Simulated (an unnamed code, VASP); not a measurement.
# AlCl3 in two plane-wave programs, part 2 of 2

One calculation is typed for both programs; each brings its own data sets. How far apart do they land? Of the first pair: The structure shown is the start of the unnamed-code relaxation below; VASP solves that cell, so the two are compared at the walk's first step.

VASP 6.6.1 and the unnamed code.

So far: Starting point; the unnamed code: relaxation, PBEsol with D3(BJ).

## (3) VASP: single point, PBEsol with D3(BJ), start cell, pair 1

Level of this step: PBEsol with D3(BJ); plane waves and PAW (Cl, Al) (VASP).

The same cell, functional, mesh and smearing now go to VASP, with its own data sets.

Lines of VASP's logs that name or quote its potential files are left out.

INCAR

```
SYSTEM = AlCl3
PREC = Accurate
ENCUT = 400
EDIFF = 1E-06
NELM = 120
ISMEAR = -1
SIGMA = 0.02
LREAL = .FALSE.
ALGO = Normal
GGA = PS
IVDW = 12
NBANDS = 64
LORBIT = 11
LWAVE = .FALSE.
LCHARG = .FALSE.
ISIF = 2
LASPH = .TRUE.
GGA_COMPAT = .FALSE.
EFERMI = MIDGAP
KPAR = 4
```

POSCAR

```
AlCl3
1.0
    5.9099520000      0.0000000000      0.0000000000
   -2.9509270000      5.1205040000      0.0000000000
    0.0000000000      0.0000000000     23.4813690000
Cl Al
12 4
Direct
    0.4899174052      0.4899174208      0.6805978178
    0.2061957390      0.8488158267      0.6802248199
    0.8488158111      0.2061957546      0.6802248199
    0.8489652607      0.4915852150      0.5684297197
    0.4915851994      0.8489652763      0.5684297197
    0.2078634844      0.2078635000      0.5680567432
    0.8154722732      0.8154722888      0.4319432142
    0.5317505582      0.1743705125      0.4315702377
    0.1743704969      0.5317505738      0.4315702377
    0.1745199465      0.8171400343      0.3197751375
    0.8171400187      0.1745199621      0.3197751375
    0.5334183524      0.5334183680      0.3194021396
    0.5150904910      0.1826904142      0.6243272698
    0.1826903986      0.5150905066      0.6243272698
    0.8406453590      0.5082452822      0.3756726876
    0.5082452666      0.8406453746      0.3756726876
```

KPOINTS

```
Automatic mesh
0
Gamma
3 3 1
0 0 0
```

The projector-augmented-wave data sets are Cl and Al (PBE family, release 64).

On the command line:

```
$ mpirun -np 4 vasp_std
```

Numbers of over 12 decimals in the logs are rounded to 6 here.

The program printed:

```text
[banner, memory and clock lines left out]
running    4 mpi-ranks, on    1 nodes
 distrk:  each k-point on    1 cores,    4 groups
 distr:  one band on    1 cores,    1 groups

 POSCAR found type information on POSCAR ClAl
 POSCAR found :  2 types and      16 ions
|                                                                             |
|               ----> ADVICE to this user running VASP <----                  |
|                                                                             |
|     You enforced a specific xc type in the INCAR file but a different       |
|     [... a line on the potential file left out ...]
|     I HOPE YOU KNOW WHAT YOU ARE DOING!                                     |
|                                                                             |

 LDA part: xc-table for (Slater+PW92), standard interpolation
 POSCAR, INCAR and KPOINTS ok, starting setup
 FFT: planning ... GRIDC
 FFT: planning ... GRID_SOFT
 FFT: planning ... GRID
 WAVECAR not read
 entering main loop
       N       E                     dE             d eps       ncg     rms          rms(c)
DAV:   1     0.760741890618E+03    0.76074E+03   -0.31710E+04   520   0.963E+02
DAV:   2     0.555457507935E+02   -0.70520E+03   -0.67775E+03   744   0.220E+02
DAV:   3    -0.627214268629E+02   -0.11827E+03   -0.11757E+03   632   0.978E+01
DAV:   4    -0.661243483406E+02   -0.34029E+01   -0.33962E+01   616   0.203E+01
DAV:   5    -0.662306640187E+02   -0.10632E+00   -0.10627E+00   680   0.358E+00    0.170E+01
DAV:   6    -0.651304025277E+02    0.11003E+01   -0.18245E+00   616   0.395E+00    0.100E+01
DAV:   7    -0.649876006763E+02    0.14280E+00   -0.12782E+00   632   0.333E+00    0.249E+00
DAV:   8    -0.649700563890E+02    0.17544E-01   -0.14036E-01   600   0.123E+00    0.705E-01
DAV:   9    -0.649696526341E+02    0.40375E-03   -0.66931E-03   624   0.293E-01    0.207E-01
DAV:  10    -0.649690879299E+02    0.56470E-03   -0.32814E-03   600   0.181E-01    0.149E-01
DAV:  11    -0.649691709950E+02   -0.83065E-04   -0.17194E-04   640   0.452E-02    0.394E-02
DAV:  12    -0.649692905195E+02   -0.11952E-03   -0.72773E-05   600   0.257E-02    0.509E-02
DAV:  13    -0.649693699431E+02   -0.79424E-04   -0.54920E-05   568   0.222E-02    0.117E-02
DAV:  14    -0.649694507952E+02   -0.80852E-04   -0.23148E-05   592   0.149E-02    0.209E-02
DAV:  15    -0.649695226723E+02   -0.71877E-04   -0.68491E-06   568   0.703E-03    0.995E-03
DAV:  16    -0.649695374476E+02   -0.14775E-04   -0.20914E-07   440   0.237E-03    0.769E-03
DAV:  17    -0.649696251180E+02   -0.87670E-04   -0.12407E-05   560   0.962E-03    0.432E-03
DAV:  18    -0.649696245900E+02    0.52796E-06   -0.77740E-07   448   0.370E-03
   1 F= -.67220517E+02 E0= -.67220517E+02  d E =0.000000E+00
```

OUTCAR, selected parts (step 3):

```text
ion  position               nearest neighbor table
   1  0.490  0.490  0.681-  13 2.31  14 2.31
   2  0.206  0.849  0.680-  13 2.31  14 2.31
   3  0.849  0.206  0.680-  14 2.31  13 2.31
   4  0.849  0.492  0.568-  13 2.31  14 2.31
   5  0.492  0.849  0.568-  14 2.31  13 2.31
   6  0.208  0.208  0.568-  14 2.31  13 2.31
   7  0.815  0.815  0.432-  15 2.31  16 2.31
   8  0.532  0.174  0.432-  15 2.31  16 2.31
   9  0.174  0.532  0.432-  16 2.31  15 2.31
  10  0.175  0.817  0.320-  15 2.31  16 2.31
  11  0.817  0.175  0.320-  16 2.31  15 2.31
  12  0.533  0.533  0.319-  16 2.31  15 2.31
  13  0.515  0.183  0.624-   6 2.31   1 2.31   2 2.31   4 2.31   5 2.31   3 2.31
  14  0.183  0.515  0.624-   6 2.31   1 2.31   3 2.31   5 2.31   4 2.31   2 2.31
  15  0.841  0.508  0.376-   7 2.31  12 2.31  10 2.31   8 2.31   9 2.31  11 2.31
  16  0.508  0.841  0.376-   7 2.31  12 2.31  11 2.31   9 2.31   8 2.31  10 2.31

  LATTYP: Found a base centered orthorhombic cell.
 ALAT       =     5.9139995066
 B/A-ratio  =     1.7304700656
 C/A-ratio  =     3.9704719241

 Subroutine GETGRP returns: Found  4 space group operations
 (whereof  2 operations were pure point group operations)

The static configuration has the point symmetry C_1h.
 The point group associated with its full space group is C_2h.

 Found      4 irreducible k-points:

   k-points           NKPTS =      4   k-points in BZ     NKDIM =      4   number of bands    NBANDS=     64

   dimension x,y,z NGX =    40 NGY =   40 NGZ =  160
   dimension x,y,z NGXF=    80 NGYF=   80 NGZF=  320

   ENCUT  =  400.0 eV  29.40 Ry    5.42 a.u.   9.64  9.64 38.29*2*pi/ulx,y,z

   NELECT =      96.0000    total number of electrons

 k-points in reciprocal lattice and weights: Automatic mesh
   0.00000000  0.00000000  0.00000000       0.111
   0.33333333  0.00000000  0.00000000       0.444
   0.33333333  0.33333333  0.00000000       0.222
  -0.33333333  0.33333333  0.00000000       0.222

 average (electrostatic) potential at core
       1 -97.2285       2 -97.2029       3 -97.2029       4 -97.2089       5 -97.2089
       6 -97.2313       7 -97.2313       8 -97.2090       9 -97.2090      10 -97.2030
      11 -97.2030      12 -97.2286      13 -82.1364      14 -82.1364      15 -82.1365
      16 -82.1365

 E-fermi :  -0.6706

 k-point     1 :       0.0000    0.0000    0.0000
  band No.  band energies     occupation
    ...
     44      -3.6328      2.00000
     45      -3.5543      2.00000
     46      -3.5511      2.00000
     47      -3.5291      2.00000
     48      -3.5178      2.00000
     49       2.2212      0.00000
     50       2.2315      0.00000
     51       2.2407      0.00000
     52       2.6142      0.00000
     53       3.7325      0.00000
    ...

 k-point     2 :       0.3333    0.0000    0.0000
  band No.  band energies     occupation
    ...
     44      -3.7315      2.00000
     45      -3.7007      2.00000
     46      -3.6600      2.00000
     47      -3.6015      2.00000
     48      -3.5274      2.00000
     49       2.1518      0.00000
     50       2.3790      0.00000
     51       2.7349      0.00000
     52       2.8120      0.00000
     53       4.2747      0.00000
    ...

 k-point     3 :       0.3333    0.3333    0.0000
  band No.  band energies     occupation
    ...
     44      -3.7340      2.00000
     45      -3.6127      2.00000
     46      -3.6014      2.00000
     47      -3.5611      2.00000
     48      -3.5265      2.00000
     49       2.2043      0.00000
     50       2.2402      0.00000
     51       2.3392      0.00000
     52       2.3775      0.00000
     53       4.0335      0.00000
    ...

 Edisp (eV)   -2.25089

  Total      -0.94330    -1.04072     0.91920    -0.08452     0.08608     0.04974
  in kB      -2.12687    -2.34651     2.07252    -0.19056     0.19409     0.11216
  external pressure =       -0.80 kB  Pullay stress =        0.00 kB

  energy-cutoff  :      400.00
  volume of cell :      710.59
      direct lattice vectors                 reciprocal lattice vectors
     5.909952000  0.000000000  0.000000000     0.169206112  0.097512839  0.000000000
    -2.950927000  5.120504000  0.000000000     0.000000000  0.195293276  0.000000000
     0.000000000  0.000000000 23.481369000     0.000000000  0.000000000  0.042586955

 POSITION                                       TOTAL-FORCE (eV/Angst)
 -----------------------------------------------------------------------------------
      1.44968      2.50862     15.98137         0.026934      0.046609      0.101302
     -1.28619      4.34636     15.97261        -0.030655     -0.002889      0.099687
      4.40799      1.05583     15.97261         0.012803     -0.028003      0.099687
      3.56671      2.51716     13.34751        -0.013976      0.030132     -0.103590
      0.40001      4.34713     13.34751         0.033085      0.002936     -0.103590
      0.61507      1.06437     13.33875        -0.026806     -0.046388     -0.133800
      2.41300      4.17563     10.14262         0.026806      0.046388      0.133800
      2.62807      0.89286     10.13386        -0.033085     -0.002936      0.103590
     -0.53864      2.72283     10.13386         0.013976     -0.030132      0.103590
     -1.37992      4.18417      7.50876        -0.012803      0.028003     -0.099687
      4.31426      0.89363      7.50876         0.030655      0.002889     -0.099687
      1.57840      2.73137      7.50000        -0.026934     -0.046609     -0.101302
      2.50505      0.93547     14.66006         0.046957     -0.027803     -0.031730
     -0.44030      2.63752     14.66006        -0.047535      0.026802     -0.031730
      3.46838      2.60247      8.82131         0.047535     -0.026802      0.031730
      0.52302      4.30453      8.82131        -0.046957      0.027803      0.031730
 -----------------------------------------------------------------------------------
    total drift:                                0.000734     -0.000487      0.007412

  FREE ENERGIE OF THE ION-ELECTRON SYSTEM (eV)
  ---------------------------------------------------
  free  energy   TOTEN  =       -67.2205165016 eV

  energy  without entropy=      -67.2205165016  energy(sigma->0) =      -67.22051650

 total charge
# of ion       s       p       d       tot
------------------------------------------
    1        1.592   3.539   0.000   5.131
    2        1.592   3.538   0.000   5.130
    3        1.592   3.538   0.000   5.130
    4        1.592   3.537   0.000   5.130
    5        1.592   3.537   0.000   5.130
    6        1.592   3.538   0.000   5.130
    7        1.592   3.538   0.000   5.130
    8        1.592   3.537   0.000   5.130
    9        1.592   3.537   0.000   5.130
   10        1.592   3.538   0.000   5.130
   11        1.592   3.538   0.000   5.130
   12        1.592   3.539   0.000   5.131
   13        0.314   0.335   0.000   0.649
   14        0.314   0.335   0.000   0.649
   15        0.314   0.335   0.000   0.649
   16        0.314   0.335   0.000   0.649
--------------------------------------------------
tot         20.364  43.797   0.000  64.161

[... 1 further part left out ...]
```

## (4) Differences

Known differences besides the potentials themselves: the cutoff is 420 eV in the unnamed code and 400 eV in VASP; the unnamed code makes its cores anew for this functional, VASP keeps those of its PBE data sets. Total energies have different zeros and are not compared.

Forces on 7 of the 16 atoms, those with the largest forces and the largest differences (eV/Å; atoms numbered as in POSCAR):

| atom | unnamed code x, y, z | VASP x, y, z |
| --- | --- | --- |
| Cl1 | 0.028, 0.048, 0.105 | 0.027, 0.047, 0.101 |
| Cl4 | -0.015, 0.032, -0.107 | -0.014, 0.030, -0.104 |
| Cl5 | 0.035, 0.003, -0.107 | 0.033, 0.003, -0.104 |
| Cl6 | -0.028, -0.048, -0.138 | -0.027, -0.046, -0.134 |
| Cl7 | 0.028, 0.048, 0.138 | 0.027, 0.046, 0.134 |
| Cl9 | 0.015, -0.032, 0.107 | 0.014, -0.030, 0.104 |
| Cl12 | -0.028, -0.048, -0.105 | -0.027, -0.047, -0.101 |

The forces differ by 2.1 meV/Å r.m.s., which is 3.4 % of the r.m.s. force of 0.060 eV/Å (both taken over all components). Where the cell holds vacuum, a pressure given here is an average over it and none of the material.

## (5) the unnamed code: relaxation, PBEsol with D3(BJ)

This run makes the geometry at which the two programs are then compared.

The structure compared here is the end of the unnamed-code relaxation.

This is the run of step 2 again, met here at its other cell.

## (6) VASP: single point, PBEsol with D3(BJ), cell relaxed in part, pair 2

The same cell, functional, mesh and smearing now go to VASP, with its own data sets.

INCAR: that of step 3 with these lines changed.

```diff
@@ -2,3 +2,3 @@
 PREC = Accurate
-ENCUT = 400
+ENCUT = 500
 EDIFF = 1E-06
```

POSCAR

```
AlCl3
1.0
    5.8687929825     -0.0017947792      0.0000000000
   -2.9319307909      5.0839469047      0.0000000000
    0.0000000000      0.0000000000     23.4813685810
Cl Al
12 4
Direct
    0.4930597654      0.4930597652      0.6786483724
    0.2045664451      0.8491358075      0.6786058673
    0.8491358077      0.2045664449      0.6786058673
    0.8491566610      0.4944678455      0.5657658187
    0.4944678457      0.8491566608      0.5657658187
    0.2048010426      0.2048010424      0.5652856959
    0.8185345605      0.8185345603      0.4347143041
    0.5288677574      0.1741789419      0.4342341813
    0.1741789421      0.5288677572      0.4342341813
    0.1741997954      0.8187691578      0.3213941327
    0.8187691580      0.1741997952      0.3213941327
    0.5302758378      0.5302758376      0.3213516276
    0.5155769854      0.1824275693      0.6220124435
    0.1824275695      0.5155769852      0.6220124435
    0.8409080336      0.5077586176      0.3779875565
    0.5077586178      0.8409080334      0.3779875565
```

KPOINTS is that of step 3.

On the command line:

```
$ mpirun -np 4 vasp_std
```

The program printed:

```text
[banner, memory and clock lines left out]
running    4 mpi-ranks, on    1 nodes
[...]
[... a notice as in an earlier step ...]

 LDA part: xc-table for (Slater+PW92), standard interpolation
 POSCAR, INCAR and KPOINTS ok, starting setup
[...]
entering main loop
       N       E                     dE             d eps       ncg     rms          rms(c)
DAV:   1     0.834038385542E+03    0.83404E+03   -0.35502E+04   512   0.115E+03
DAV:   2     0.685375912667E+02   -0.76550E+03   -0.73607E+03   760   0.234E+02
DAV:   3    -0.621807282724E+02   -0.13072E+03   -0.13001E+03   616   0.105E+02
DAV:   4    -0.660558682570E+02   -0.38751E+01   -0.38653E+01   632   0.217E+01
[...]
DAV:  23    -0.649268353855E+02   -0.21787E-05   -0.20379E-07   424   0.217E-03    0.148E-03
DAV:  24    -0.649268371006E+02   -0.17151E-05   -0.17726E-07   384   0.184E-03    0.598E-04
DAV:  25    -0.649268379328E+02   -0.83214E-06   -0.59333E-08   392   0.972E-04
   1 F= -.67237093E+02 E0= -.67237093E+02  d E =0.000000E+00
```

Hardware: 4 MPI ranks of Intel Xeon 6975P-C (Granite Rapids), shared host.

OUTCAR, selected parts (step 6):

```text
 Edisp (eV)   -2.31026

  Total      -0.21934    -0.21450    -0.23443     0.00420    -0.00412    -0.00238
  in kB      -0.50169    -0.49061    -0.53620     0.00961    -0.00942    -0.00544
  external pressure =       -0.51 kB  Pullay stress =        0.00 kB

 POSITION                                       TOTAL-FORCE (eV/Angst)
 -----------------------------------------------------------------------------------
      1.44805      2.50580     15.93559        -0.000056     -0.000098      0.000927
     -1.28905      4.31659     15.93459         0.001839      0.000312     -0.002582
      4.38363      1.03848     15.93459        -0.000648      0.001749     -0.002582
      3.53378      2.51232     13.28496         0.001421      0.000103     -0.004500
      0.41226      4.31618     13.28496        -0.000620      0.001283     -0.004500
      0.60147      1.04083     13.27368         0.001572      0.002720     -0.003491
      2.40392      4.15992     10.20769        -0.001572     -0.002720      0.003491
      2.59313      0.88457     10.19641         0.000620     -0.001283      0.004500
     -0.52838      2.68842     10.19641        -0.001421     -0.000103      0.004500
     -1.37823      4.16227      7.54677         0.000648     -0.001749      0.002582
      4.29444      0.88415      7.54677        -0.001839     -0.000312      0.002582
      1.55735      2.69494      7.54578         0.000056      0.000098     -0.000927
      2.49095      0.92653     14.60570         0.000228     -0.004140      0.003107
     -0.44101      2.62084     14.60570        -0.003701     -0.001869      0.003107
      3.44640      2.57991      8.87567         0.003701      0.001869     -0.003107
      0.51445      4.27422      8.87567        -0.000228      0.004140     -0.003107
 -----------------------------------------------------------------------------------
    total drift:                               -0.000020     -0.000013     -0.000025

  FREE ENERGIE OF THE ION-ELECTRON SYSTEM (eV)
  ---------------------------------------------------
  free  energy   TOTEN  =       -67.2370929903 eV

  energy  without entropy=      -67.2370929903  energy(sigma->0) =      -67.23709299

[... 1 part as in an earlier step ...]

[... 2 further parts left out ...]
[key lines of the parts left out:]
E-fermi :  -0.6056
```

## (7) Differences

What differs besides the data sets and the points named for the pairs above, as far as they apply: the cutoff is 420 eV in the unnamed code and 500 eV in VASP; the unnamed code's pressure holds a Pulay correction, VASP's none. Total energies have different zeros and are not compared.

The two programs side by side:

| quantity | unnamed code | VASP | difference |
| --- | --- | --- | --- |
| pressure (GPa) | 0.01 | -0.05 | +0.06 |
| gap on the k mesh (eV) | 5.531 | 5.565 | -0.035 |

The largest component of a force difference here is 5 meV/Å. A gap on the mesh is an upper bound, since the band edges may lie between its points. Where the cell holds vacuum, a pressure given here is an average over it and none of the material.

## (8) Results

```yaml
r_m_s_force_difference_single_point_pbesol_with_d3_bj_start_cell_pair_1: 2.1 meV/Å
difference_in_gap_on_the_k_mesh_single_point_pbesol_with_d3_bj_cell_relaxed_in_part_pair_2: -0.035 eV
```

The difference in gap on the k mesh is -0.035 eV (single point, PBEsol with D3(BJ), cell relaxed in part, pair 2), within the 0.08 eV picked in this series as the mark of a large difference. How closely two codes agree says nothing of how well the functional describes the real material.

[Lines on the potential files, build, host, timing and source positions are cut from VASP's logs without a mark.]

[Logs are printed without paths, hosts, clocks, repeated set-up lines and the standing remarks that a program may print on its own settings, such as how far it seeks lower states.]

[Hosts, paths, dates, database ids (printed as entryN), source tags and the programs' standing remarks are cut or masked in the printed files.]

[VASP runs that did not converge can be left out without a line of their own.]
